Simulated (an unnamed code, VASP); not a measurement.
# Cross-check of AlAs between VASP and the unnamed code, part 2 of 2

Wanted: the spread between two codes on one cell, functional and k mesh. The cell is taken from a series of runs on this material, whose earlier steps may have relaxed, scaled, displaced or heated it; both programs get it as it stands.

VASP 6.6.1 and the unnamed code.

So far: Starting point; the unnamed code: zone-centre phonons, PBE.

### 3. VASP: zone-centre phonons, PBE

Level of this step: PBE; plane waves and PAW (Al, As) (VASP).

The same cell, functional and mesh now go to VASP, with its own data sets.

Lines of VASP's logs that name or quote its potential files are left out.

Input file INCAR:

```
SYSTEM = AlAs
PREC = Accurate
ENCUT = 500
EDIFF = 1E-08
NELM = 120
ISMEAR = 0
SIGMA = 0.01
LREAL = .FALSE.
ALGO = Normal
GGA = PE
NBANDS = 10
LORBIT = 11
LWAVE = .FALSE.
LCHARG = .FALSE.
ISIF = 2
IBRION = 8
LEPSILON = .TRUE.
LASPH = .TRUE.
GGA_COMPAT = .FALSE.
EFERMI = MIDGAP
KPAR = 2
```

Input file POSCAR:

```
AlAs
1.0
    0.0000000000      2.8444818238      2.8444818238
    2.8444818238      0.0000000000      2.8444818238
    2.8444818238      2.8444818238      0.0000000000
Al As
1 1
Direct
    0.0000000000      0.0000000000      0.0000000000
    0.7500000000      0.7500000000      0.7500000000
```

Input file KPOINTS:

```
Automatic mesh
0
Gamma
9 9 9
0 0 0
```

The projector-augmented-wave data sets are Al and As (PBE family, release 64).

Run with:

```sh
mpirun -np 2 vasp_std
```

Numbers of over 12 decimals in the logs are rounded to 6 here.

The program printed:

```text
[banner, memory and clock lines left out]
running    2 mpi-ranks, on    1 nodes
 distrk:  each k-point on    1 cores,    2 groups
 distr:  one band on    1 cores,    1 groups

 POSCAR found type information on POSCAR AlAs
 POSCAR found :  2 types and       2 ions
 LDA part: xc-table for (Slater+PW92), standard interpolation
 POSCAR, INCAR and KPOINTS ok, starting setup
 FFT: planning ... GRIDC
 FFT: planning ... GRID_SOFT
 FFT: planning ... GRID
 WAVECAR not read
 entering main loop
       N       E                     dE             d eps       ncg     rms          rms(c)
DAV:   1     0.141117629013E+02    0.14112E+02   -0.28738E+03   708   0.574E+02
DAV:   2    -0.873146155675E+01   -0.22843E+02   -0.21857E+02   972   0.897E+01
DAV:   3    -0.959668577636E+01   -0.86522E+00   -0.86416E+00   872   0.183E+01
DAV:   4    -0.960262050854E+01   -0.59347E-02   -0.59343E-02   848   0.176E+00
DAV:   5    -0.960272060155E+01   -0.10009E-03   -0.10009E-03   818   0.220E-01    0.318E+00
DAV:   6    -0.941497070916E+01    0.18775E+00   -0.35189E-01   746   0.230E+00    0.184E+00
DAV:   7    -0.938285513683E+01    0.32116E-01   -0.16860E-01   806   0.173E+00    0.676E-01
DAV:   8    -0.938342550284E+01   -0.57037E-03   -0.11287E-02   744   0.533E-01    0.107E-01
DAV:   9    -0.938355368343E+01   -0.12818E-03   -0.39124E-04   842   0.124E-01    0.631E-02
DAV:  10    -0.938368954315E+01   -0.13586E-03   -0.20085E-04   766   0.815E-02    0.852E-03
DAV:  11    -0.938369130151E+01   -0.17584E-05   -0.23287E-05   846   0.206E-02    0.693E-03
DAV:  12    -0.938369119137E+01    0.11014E-06   -0.15245E-06   770   0.708E-03    0.274E-03
DAV:  13    -0.938369130062E+01   -0.10924E-06   -0.66060E-07   758   0.369E-03    0.152E-03
DAV:  14    -0.938369129132E+01    0.92979E-08   -0.35491E-08   812   0.986E-04
   1 F= -.93836913E+01 E0= -.93836913E+01  d E =0.000000E+00
 Linear response reoptimize wavefunctions to high precision
DAV:   1    -0.938369130038E+01   -0.90589E-08   -0.43513E-09   810   0.316E-04
DAV:   2    -0.938369130039E+01   -0.13245E-10   -0.35026E-11   402   0.466E-05
 Linear response G [H, r] |phi>, progress :
  Direction:   1
       N       E                     dE             d eps       ncg     rms
RMM:   1    -0.458863597255E+02   -0.45886E+02    0.24105E+01  1779   0.448E+01
RMM:   2    -0.362180968630E+02    0.96683E+01   -0.37004E+00  1149   0.117E+01
RMM:   3    -0.362269057635E+02   -0.88089E-02   -0.73845E-02  1165   0.163E+00
RMM:   4    -0.362268350058E+02    0.70758E-04   -0.25194E-03  1230   0.278E-01
RMM:   5    -0.362267641611E+02    0.70845E-04   -0.90412E-05  1232   0.568E-02
RMM:   6    -0.362267633718E+02    0.78925E-06   -0.63209E-06  1270   0.130E-02
RMM:   7    -0.362267630943E+02    0.27759E-06    0.37570E-06  1248   0.314E-03
RMM:   8    -0.362267629926E+02    0.10161E-06    0.14763E-05  1312   0.832E-04
RMM:   9    -0.362267630555E+02   -0.62906E-07    0.12416E-06  1209   0.260E-04
RMM:  10    -0.362267630065E+02    0.49050E-07    0.21031E-06   925   0.117E-04
RMM:  11    -0.362267630064E+02    0.86168E-10    0.33230E-06   672   0.881E-05
RMM:  12    -0.362267630127E+02   -0.63069E-08    0.27334E-06   594   0.860E-05
RMM:  13    -0.362267629880E+02    0.24718E-07    0.19744E-06   463   0.862E-05
RMM:  14    -0.362267630003E+02   -0.12301E-07   -0.58509E-09   395   0.852E-05
 Linear response G [H, r] |phi>, progress :
  Direction:   2
       N       E                     dE             d eps       ncg     rms
RMM:   1    -0.470298293691E+02   -0.47030E+02   -0.18426E+01  1767   0.435E+01
RMM:   2    -0.377724731057E+02    0.92574E+01   -0.30082E+00  1143   0.109E+01
RMM:   3    -0.377895677507E+02   -0.17095E-01   -0.59362E-02  1170   0.151E+00
RMM:   4    -0.377894717184E+02    0.96032E-04   -0.22932E-03  1243   0.261E-01
RMM:   5    -0.377894002330E+02    0.71485E-04   -0.81918E-05  1229   0.538E-02
RMM:   6    -0.377893993631E+02    0.86990E-06   -0.65353E-06  1278   0.121E-02
RMM:   7    -0.377893990469E+02    0.31616E-06   -0.43173E-07  1262   0.291E-03
RMM:   8    -0.377893990548E+02   -0.78521E-08   -0.48536E-07  1332   0.746E-04
RMM:   9    -0.377893990860E+02   -0.31203E-07    0.68262E-06  1201   0.230E-04
RMM:  10    -0.377893991036E+02   -0.17618E-07    0.38247E-06   886   0.102E-04
RMM:  11    -0.377893990963E+02    0.72907E-08    0.14237E-06   688   0.782E-05
RMM:  12    -0.377893990976E+02   -0.13052E-08    0.36211E-06   582   0.767E-05
RMM:  13    -0.377893990940E+02    0.36514E-08    0.23653E-06   451   0.768E-05
RMM:  14    -0.377893991081E+02   -0.14135E-07    0.23205E-06   405   0.768E-05
 Linear response G [H, r] |phi>, progress :
  Direction:   3
       N       E                     dE             d eps       ncg     rms
RMM:   1    -0.250525229900E+02   -0.25053E+02    0.19322E+02  1672   0.420E+01
RMM:   2    -0.230196683325E+02    0.20329E+01   -0.28310E+00  1147   0.986E+00
RMM:   3    -0.230264754590E+02   -0.68071E-02   -0.63878E-02  1153   0.142E+00
[...]
RMM:  10    -0.230268341733E+02   -0.35965E-07   -0.33583E-06   919   0.115E-04
RMM:  11    -0.230268341741E+02   -0.81299E-09   -0.18596E-06   689   0.804E-05
RMM:  12    -0.230268341740E+02    0.77584E-10   -0.36157E-06   534   0.769E-05
RMM:  13    -0.230268341739E+02    0.13487E-09   -0.22228E-06   429   0.772E-05
[...]
RMM:   5    -0.121684648504E+01   -0.24175E-01   -0.14126E-03  4096   0.237E-01    0.258E-02
RMM:   6    -0.121755720850E+01   -0.71072E-03   -0.50675E-05  4259   0.363E-02    0.158E-02
RMM:   7    -0.121878572061E+01   -0.12285E-02   -0.24814E-05  4095   0.291E-02    0.187E-03
RMM:   8    -0.121881304943E+01   -0.27329E-04   -0.11606E-06  4399   0.371E-03    0.564E-04
RMM:   9    -0.121881123207E+01    0.18174E-05    0.15261E-08  4262   0.174E-03    0.133E-04
RMM:  10    -0.121881392947E+01   -0.26974E-05    0.11596E-07  4386   0.371E-04    0.636E-05
RMM:  11    -0.121881183830E+01    0.20912E-05   -0.24377E-08  3963   0.102E-04    0.118E-05
RMM:  12    -0.121881216663E+01   -0.32832E-06    0.97104E-10  2272   0.304E-05    0.629E-06
 change of polarisation eV/A/(eV/A) component  1 :     2.204     0.688     0.370
 dielectric tensor                  component  1 :     9.665     2.706     1.455
 Linear response to external field, progress :
  Direction:   2
       N       E                     dE             d eps       ncg     rms          rms(c)
RMM:   1    -0.114264377635E+01   -0.11426E+01   -0.48774E+00  5682   0.321E+00
RMM:   2    -0.117263635422E+01   -0.29993E-01   -0.13098E-02  4070   0.583E-01    0.147E+00
RMM:   3    -0.113511075281E+01    0.37526E-01   -0.33610E-02  4075   0.844E-01    0.837E-01
RMM:   4    -0.119267485652E+01   -0.57564E-01   -0.37487E-02  4069   0.951E-01    0.169E-01
RMM:   5    -0.121684536045E+01   -0.24171E-01   -0.14123E-03  4098   0.237E-01    0.258E-02
RMM:   6    -0.121755794678E+01   -0.71259E-03   -0.50669E-05  4258   0.363E-02    0.158E-02
RMM:   7    -0.121878590936E+01   -0.12280E-02   -0.24745E-05  4089   0.291E-02    0.187E-03
RMM:   8    -0.121881334883E+01   -0.27439E-04   -0.11743E-06  4405   0.371E-03    0.564E-04
RMM:   9    -0.121881154774E+01    0.18011E-05   -0.16960E-07  4257   0.174E-03    0.133E-04
RMM:  10    -0.121881424948E+01   -0.27017E-05   -0.10253E-07  4399   0.372E-04    0.636E-05
RMM:  11    -0.121881222539E+01    0.20241E-05    0.23391E-08  3968   0.999E-05    0.133E-05
RMM:  12    -0.121881254189E+01   -0.31650E-06    0.11711E-10  2272   0.307E-05    0.623E-06
 change of polarisation eV/A/(eV/A) component  2 :     0.644     2.204     0.342
 dielectric tensor                  component  2 :     2.530     9.665     1.343
 Linear response to external field, progress :
  Direction:   3
       N       E                     dE             d eps       ncg     rms          rms(c)
RMM:   1    -0.114361482082E+01   -0.11436E+01   -0.48871E+00  5677   0.321E+00
RMM:   2    -0.117263706576E+01   -0.29022E-01   -0.13053E-02  4070   0.582E-01    0.147E+00
RMM:   3    -0.113511166472E+01    0.37525E-01   -0.33589E-02  4073   0.844E-01    0.837E-01
RMM:   4    -0.119267727578E+01   -0.57566E-01   -0.37478E-02  4070   0.951E-01    0.169E-01
RMM:   5    -0.121684446301E+01   -0.24167E-01   -0.14127E-03  4098   0.237E-01    0.258E-02
RMM:   6    -0.121755830585E+01   -0.71384E-03   -0.50819E-05  4258   0.363E-02    0.158E-02
RMM:   7    -0.121878588552E+01   -0.12276E-02   -0.24783E-05  4094   0.291E-02    0.187E-03
RMM:   8    -0.121881334950E+01   -0.27464E-04   -0.11768E-06  4407   0.371E-03    0.564E-04
RMM:   9    -0.121881156187E+01    0.17876E-05   -0.12634E-07  4238   0.174E-03    0.133E-04
RMM:  10    -0.121881426545E+01   -0.27036E-05   -0.45603E-08  4386   0.372E-04    0.635E-05
RMM:  11    -0.121881224262E+01    0.20228E-05   -0.85419E-08  3955   0.998E-05    0.134E-05
RMM:  12    -0.121881255921E+01   -0.31659E-06    0.10742E-09  2324   0.307E-05    0.623E-06
 change of polarisation eV/A/(eV/A) component  3 :     0.513     0.546     2.204
 dielectric tensor                  component  3 :     2.016     2.145     9.665
 Linear response DOF=           2
 Linear response progress:
  Degree of freedom:   1/  2
       N       E                     dE             d eps       ncg     rms          rms(c)
RMM:   1    -0.704653382612E-02   -0.70465E-02    0.14298E-03  5970   0.543E-01
RMM:   2    -0.596769536068E-02    0.10788E-02   -0.62132E-04  3867   0.137E-01    0.463E-02
RMM:   3    -0.589126686375E-02    0.76428E-04   -0.27425E-05  4073   0.310E-02    0.292E-02
RMM:   4    -0.584009632768E-02    0.51171E-04   -0.48294E-05  3922   0.308E-02    0.224E-03
RMM:   5    -0.582665158293E-02    0.13445E-04   -0.33247E-06  4213   0.401E-03    0.985E-04
RMM:   6    -0.582079552282E-02    0.58561E-05   -0.79922E-07  4097   0.169E-03    0.352E-04
RMM:   7    -0.582017826633E-02    0.61726E-06   -0.20850E-07  4190   0.520E-04    0.103E-04
RMM:   8    -0.582004377634E-02    0.13449E-06   -0.85176E-09  4228   0.150E-04    0.309E-05
RMM:   9    -0.582002712368E-02    0.16653E-07    0.33814E-08  4250   0.473E-05    0.637E-06
RMM:  10    -0.582001056018E-02    0.16563E-07    0.16436E-08  4342   0.135E-05    0.206E-06
RMM:  11    -0.582001889315E-02   -0.83330E-08   -0.85740E-09  4500   0.458E-06    0.749E-07
 first order change of Fermi-energy   0.92068E+00
 force on displaced ion       1 direction 1 :  -9.200   0.000   0.000
 Born effective charge ion    1 direction 1 :   2.121   0.000   0.000
 Linear response progress:
  Degree of freedom:   2/  2
       N       E                     dE             d eps       ncg     rms          rms(c)
RMM:   1    -0.446801117696E-01   -0.44680E-01    0.87317E-02  5639   0.116E+00
RMM:   2    -0.448557969195E-01   -0.17569E-03   -0.97336E-04  3991   0.194E-01    0.849E-02
RMM:   3    -0.450564806211E-01   -0.20068E-03   -0.94393E-05  4118   0.411E-02    0.493E-02
RMM:   4    -0.455206845805E-01   -0.46420E-03   -0.78320E-05  4023   0.388E-02    0.628E-03
RMM:   5    -0.455164235468E-01    0.42610E-05   -0.58750E-06  4201   0.779E-03    0.224E-03
RMM:   6    -0.455090248691E-01    0.73987E-05   -0.32606E-08  4326   0.108E-03    0.134E-03
RMM:   7    -0.455051116376E-01    0.39132E-05   -0.45819E-08  4160   0.887E-04    0.951E-05
RMM:   8    -0.455051751356E-01   -0.63498E-07   -0.24759E-08  4352   0.174E-04    0.586E-05
RMM:   9    -0.455053609074E-01   -0.18577E-06   -0.36322E-10  4283   0.717E-05    0.962E-06
RMM:  10    -0.455053812351E-01   -0.20328E-07    0.73421E-09  4561   0.122E-05    0.542E-06
RMM:  11    -0.455053895357E-01   -0.83006E-08    0.67720E-09  4242   0.576E-06    0.922E-07
 first order change of Fermi-energy  -0.92041E+00
 force on displaced ion       2 direction 1 :  -9.196  -0.000  -0.000
 Born effective charge ion    2 direction 1 :  -2.164   0.000   0.000
 Born effective charges drift removed
 Linear response finished
```

Parts of OUTCAR (step 3):

```text
ion  position               nearest neighbor table
   1  0.000  0.000  0.000-   2 2.46   2 2.46   2 2.46   2 2.46
   2  0.750  0.750  0.750-   1 2.46   1 2.46   1 2.46   1 2.46

  LATTYP: Found a face centered cubic cell.
 ALAT       =     5.6889636476

 Subroutine GETGRP returns: Found 24 space group operations
 (whereof 24 operations were pure point group operations)

The static configuration has the point symmetry T_d .

 Found     35 irreducible k-points:

   k-points           NKPTS =     35   k-points in BZ     NKDIM =     35   number of bands    NBANDS=     10

   dimension x,y,z NGX =    30 NGY =   30 NGZ =   30
   dimension x,y,z NGXF=    60 NGYF=   60 NGZF=   60

   ENCUT  =  500.0 eV  36.75 Ry    6.06 a.u.   7.33  7.33  7.33*2*pi/ulx,y,z

   NELECT =       8.0000    total number of electrons

 k-points in reciprocal lattice and weights: Automatic mesh
   0.00000000  0.00000000  0.00000000       0.001
   0.11111111  0.00000000  0.00000000       0.011
   0.22222222  0.00000000  0.00000000       0.011
   0.33333333  0.00000000  0.00000000       0.011
   0.44444444  0.00000000  0.00000000       0.011
   0.11111111  0.11111111  0.00000000       0.008
   0.22222222  0.11111111  0.00000000       0.033
   0.33333333  0.11111111  0.00000000       0.033
   0.44444444  0.11111111  0.00000000       0.033
[...]
-0.33333333  0.44444444  0.11111111       0.033
  -0.33333333  0.44444444  0.22222222       0.033

 average (electrostatic) potential at core
       1 -76.3286       2 -49.7020

  Total        0.4677010      0.4677010      0.4677010      0.0000000      0.0000000      0.0000000
  in kB       16.2794366     16.2794366     16.2794366      0.0000000      0.0000000      0.0000000
  external PRESSURE =      16.2794366 kB  Pullay stress =       0.0000000 kB

  energy-cutoff  :      500.00
  volume of cell :       46.03
      direct lattice vectors                 reciprocal lattice vectors
     0.000000000  2.844481824  2.844481824    -0.175778940  0.175778940  0.175778940
     2.844481824  0.000000000  2.844481824     0.175778940 -0.175778940  0.175778940
     2.844481824  2.844481824  0.000000000     0.175778940  0.175778940 -0.175778940

 POSITION                                       TOTAL-FORCE (eV/Angst)
 -----------------------------------------------------------------------------------
      0.00000      0.00000      0.00000        -0.000000     -0.000000     -0.000000
      4.26672      4.26672      4.26672         0.000000      0.000000      0.000000
 -----------------------------------------------------------------------------------
    total drift:                                0.000000      0.000000      0.000000

 MACROSCOPIC STATIC DIELECTRIC TENSOR (including local field effects in DFT)
 ------------------------------------------------------
           9.665060     0.000000    -0.000000
           0.000000     9.665060     0.000000
           0.000000     0.000000     9.665060
 ------------------------------------------------------

 PIEZOELECTRIC TENSOR (including local field effects)  for field in x, y, z        (C/m^2)
          XX          YY          ZZ          XY          YZ          ZX
  --------------------------------------------------------------------------------
  x    -0.00000     0.00000     0.00000     0.00000     0.66897     0.00000
  y     0.00000     0.00000     0.00000     0.00000     0.00000     0.66897
  z     0.00000     0.00000     0.00000     0.66897     0.00000     0.00000

 BORN EFFECTIVE CHARGES (including local field effects) (in |e|, cummulative output)
 ---------------------------------------------------------------------------------
 ion    1
    1     2.14433    -0.00000     0.00000
    2    -0.00000     2.14433    -0.00000
    3     0.00000    -0.00000     2.14433
 ion    2
    1    -2.14433     0.00000     0.00000
    2     0.00000    -2.14433     0.00000
    3     0.00000     0.00000    -2.14433

 Eigenvectors and eigenvalues of the dynamical matrix
 ----------------------------------------------------

   1 f  =   10.646064 THz    66.891193 2PiTHz  355.114470 cm-1    44.028563 meV
             X         Y         Z           dx          dy          dz
      0.000000  0.000000  0.000000    -0.857504   -0.000000    0.000000
      4.266723  4.266723  4.266723     0.514477    0.000000    0.000000

   2 f  =   10.646064 THz    66.891193 2PiTHz  355.114470 cm-1    44.028563 meV
             X         Y         Z           dx          dy          dz
      0.000000  0.000000  0.000000     0.000000    0.000000    0.857504
      4.266723  4.266723  4.266723     0.000000    0.000000   -0.514477

   3 f  =   10.646064 THz    66.891193 2PiTHz  355.114470 cm-1    44.028563 meV
             X         Y         Z           dx          dy          dz
      0.000000  0.000000  0.000000     0.000000    0.857504    0.000000
      4.266723  4.266723  4.266723    -0.000000   -0.514477    0.000000

   4 f/i=    0.001020 THz     0.006411 2PiTHz    0.034037 cm-1     0.004220 meV
             X         Y         Z           dx          dy          dz
      0.000000  0.000000  0.000000    -0.393591   -0.331320    0.000000
      4.266723  4.266723  4.266723    -0.656017   -0.552228    0.000000

   5 f/i=    0.001020 THz     0.006411 2PiTHz    0.034037 cm-1     0.004220 meV
             X         Y         Z           dx          dy          dz
      0.000000  0.000000  0.000000     0.000000    0.000000   -0.514477
      4.266723  4.266723  4.266723     0.000000    0.000000   -0.857504

   6 f/i=    0.001020 THz     0.006411 2PiTHz    0.034037 cm-1     0.004220 meV
             X         Y         Z           dx          dy          dz
      0.000000  0.000000  0.000000    -0.331320    0.393591    0.000000
      4.266723  4.266723  4.266723    -0.552228    0.656017    0.000000

 MACROSCOPIC STATIC DIELECTRIC TENSOR IONIC CONTRIBUTION
 ------------------------------------------------------
           1.965159    -0.000000     0.000000
          -0.000000     1.965159    -0.000000
           0.000000    -0.000000     1.965159
 ------------------------------------------------------

 ELASTIC MODULI CONTR FROM IONIC RELAXATION (kBar)
 Direction    XX          YY          ZZ          XY          YZ          ZX
 --------------------------------------------------------------------------------
 XX          -0.0000     -0.0000     -0.0000     -0.0000      0.0000     -0.0000
 YY          -0.0000     -0.0000     -0.0000     -0.0000     -0.0000      0.0000
 ZZ          -0.0000     -0.0000     -0.0000      0.0000     -0.0000     -0.0000
 XY          -0.0000     -0.0000      0.0000   -225.9797      0.0000      0.0000
 YZ           0.0000     -0.0000     -0.0000      0.0000   -225.9797      0.0000
 ZX          -0.0000      0.0000     -0.0000      0.0000      0.0000   -225.9797
 --------------------------------------------------------------------------------

 PIEZOELECTRIC TENSOR IONIC CONTR  for field in x, y, z        (C/m^2)
          XX          YY          ZZ          XY          YZ          ZX
  --------------------------------------------------------------------------------
  x     0.00000    -0.00000    -0.00000     0.00000    -0.62706     0.00000
  y    -0.00000     0.00000    -0.00000     0.00000     0.00000    -0.62706
  z    -0.00000    -0.00000     0.00000    -0.62706     0.00000     0.00000
```

The dielectric response converges more slowly with the mesh than energies do, so tensor and charges may still move on a finer one.

### 4. Differences

Known differences besides the potentials themselves: fixed occupations in the unnamed code, narrow Gaussian smearing in VASP; VASP's run holds the zone centre alone; VASP's response is taken on the typed mesh, the unnamed code refines its own for the field response alone; the data sets hold 18 valence electrons in the unnamed code (on its default PAW (the set named soft_2) files) and 8 in VASP; the cutoff is 420 eV in the unnamed code and 500 eV in VASP. Total energies have different zeros and are not compared.

Compared:

```
                                     quantity  unnamed  VASP  difference
                                        ε∞ xx    9.37   9.67     -3.08 %
                                        ε∞ yy    9.37   9.67     -3.08 %
                                        ε∞ zz    9.37   9.67     -3.08 %
Born charge of Al1 (mean of the diagonal) (e)    2.15   2.14        0.00
Born charge of As2 (mean of the diagonal) (e)   -2.15  -2.14        0.00
                   optical mode 1 to 3 (cm⁻¹)   353.8  355.1     -0.37 %
```

Modes are paired by rising frequency, not by their patterns, so a pair may set unlike modes beside each other; they are those without the splitting of longitudinal modes.

### 5. Summary of results

```yaml
r_m_s_difference_of_the_optical_zone_centre_modes_each_program_s_sorted_by_frequency_zone_centre_phonons_pbe: 1.3 cm⁻¹
difference_in_eps_infinity_xx_zone_centre_phonons_pbe: -3.1 %
```

**Reading.** The r.m.s. difference of the optical zone-centre modes, each program's sorted by frequency is 1.3 cm⁻¹ (zone-centre phonons, PBE). The data sets hold unlike numbers of valence electrons (18 in the unnamed code and 8 in VASP), so part of the differences may come from the potentials. Among the rows given in per cent, the largest difference of the zone-centre phonons, PBE pair is in ε∞ xx, -3.1 %. How closely two codes agree says nothing of how well the functional describes the real material.

[Lines on the potential files, build, host, timing and source positions are cut from VASP's logs without a mark.]

[Logs are printed without paths, hosts, clocks, repeated set-up lines and the standing remarks that a program may print on its own settings, such as how far it seeks lower states.]

[Hosts, paths, dates, database ids (printed as entryN), source tags and the programs' standing remarks are cut or masked in the printed files.]

[VASP runs that did not converge can be left out without a line of their own.]
